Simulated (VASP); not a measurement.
CrSBr under changes of volume

One of the cells (24.026 Å³/atom); the others are scaled copies at fixed shape and fractional positions:

```
Br Cr S
1.0
     3.56390    0.00000    0.00000
     0.00000    4.78697    0.00000
     0.00000    0.00000    8.44963
Br Cr S
2 2 2
Direct
  0.50000 0.50000 0.33404
  0.00000 0.00000 0.66596
  0.00000 0.50000 0.12126
  0.50000 0.00000 0.87874
  0.00000 0.00000 0.07050
  0.50000 0.50000 0.92950
```

The cell is a database's computed one.

- Program: VASP 6.6.1
- Functional: PBEsol
- Potentials or basis: VASP PAW PBE potentials, release 64 (Br, Cr_pv, S)
- Cutoff: 520 eV
- k mesh: 8 × 6 × 3
- Occupations: fermi-dirac, width 0.05 eV
- Spin: collinear spin, ferromagnetic start
- Starting moments: [0.0, 0.0, 3.0, 3.0, 0.0, 0.0] μB

```tsv
volume (Å³/atom)	energy over the lowest point (meV/atom)	pressure (GPa)	gap on the mesh (eV)	largest force (eV/Å)
22.141	1.81	1.4	0.34	0.273
22.612	0.00	-0.2	0.32	0.095
23.083	2.60	-1.6	0.30	0.219
24.026	19.17	-4.0	0.27	0.440
24.497	32.33	-5.0	0.25	0.545
24.968	?	?	?	?
```

Q: What does the run at 24.968 Å³/atom give?

A: Energy over the lowest point 48.26 meV/atom; pressure -5.9 GPa; gap on the mesh 0.23 eV; largest force 0.671 eV/Å.

Worked out: A Birch-Murnaghan fit of order 3 (a polynomial in V^(-2/3)) to the other rows has its minimum at 22.56 Å³/atom with B0 = V·E''(V) = 73 GPa and B' = 4.5 at fixed shape and positions, which overstates the stiffness. It gives 48.28 meV/atom at 24.968 Å³/atom, against the run's 48.26, and -dE/dV = -5.9 GPa, against -5.9. A straight line through the other rows of the gap, of slope -0.869 eV per unit of ln V (its deformation potential), extrapolates to 0.23 eV, against the run's 0.23.

Energies are extrapolated to zero smearing.

Caveats: the PAW data sets were made with another functional, which shifts forces and pressure a little; an odd mesh through Γ misses points on the zone boundary, where band edges often lie; only a ferromagnetic start was run, and an antiferromagnetic order may lie lower in energy. Spin-orbit coupling on Br is left out.

Time and hardware: 6 timed runs behind this (PBEsol equation of state; inputs of 6 atoms) took 9.2 to 11 min of wall time each (median 10 min), on 2 MPI ranks of AMD EPYC 7R43 (Zen 3). Launch command: `mpirun -np 2 vasp_std > vasp.out`. The hosts were shared, so the times are rough.
